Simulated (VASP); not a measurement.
Runs of VASP 6.6.1 on NdFeGe. It takes space group P-6m2 (No. 187, hexagonal). The conventional cell has a = 4.206 Å, b = 4.206 Å, c = 4.124 Å, α = 90.00°, β = 90.00°, γ = 120.00°. Around Nd (site symmetry -6m2) lie 6 Ge at 3.19 Å and 6 Fe at 3.19 Å. Ge (site symmetry -6m2) has 3 Fe at 2.43 Å as nearest neighbours. Fe (site symmetry -6m2) is surrounded by 3 Ge at 2.43 Å. The cell comes from a database or a generator and needn't be the stable form of this composition.

```tsv
task	level	potentials or basis	spin	U	cell	smearing	LDAUTYPE	hund's J	gap on the mesh (eV)	pressure (GPa)	moment (μB)
optical spectrum	optB86b-vdW+U	VASP PAW PBE potentials, release 64 (Nd_3, Ge_d, Fe), 4f in core	collinear, ferromagnetic start	Fe d U = 1 eV, J = 1.0 eV, Nd f U = 8 eV, J = 1.0 eV	volume scaled by 0.96	fermi-dirac 0.1 eV	2	1	none	0.4	1.70
single point	PBE	VASP PAW PBE potentials, release 64 (Nd, Ge_d, Fe)	collinear, ferromagnetic start	-	as given	fermi-dirac 0.05 eV	-	-	none	-1.6	5.17
single point	PBE	VASP PAW PBE potentials, release 64 (Nd, Ge_d, Fe)	collinear, ferromagnetic start	-	as given	gaussian 0.02 eV	-	-	none	(b)	(a)
electron localisation function	PBE+D2	VASP PAW PBE potentials, release 64 (Nd_3, Ge_d, Fe), 4f in core	collinear, antiferromagnetic start	-	atoms moved at random, drawn with an rms of 0.1 Å	gaussian 0.05 eV	-	-	none	-3.1	1.86
```

Alike in all rows: k mesh 7 × 7 × 7; cutoff (eV) 520.

Task: Fill in the values left out.

Result: (a) 5.12; (b) -1.8.

Caveats: the magnetic or orbital state may not be the lowest; spin-orbit coupling is left out, which moves the levels of the heavy elements; the 4f electrons are frozen in the core as for a trivalent ion, so they carry no moment and show no levels (some runs); without U or exact exchange the f levels are misplaced, which can close gaps and shift moments and volumes (some runs); U is put on an f shell that these potentials keep in the core, so it has next to no effect (some runs); spectra need much finer meshes, so this one isn't converged (some runs); independent-particle spectra lack excitons (some runs).

A k mesh can miss the band edges, and the runs leave out spin-orbit coupling on Ge, Nd.

A gap of «none» marks a metal or a gap under the smearing width.

The runs don't all hold the same shells in valence.

Timing: 4 timed runs behind this (inputs of 3 atoms) took 99 s to 6.7 min of wall time each, on one MPI rank of Intel Xeon 6975P-C (Granite Rapids) or Intel Xeon Platinum 8259CL (Skylake/Cascade Lake). Launch command of the longest: `mpirun -np 1 vasp_std > vasp.out`. The hosts were shared, so the times are rough.
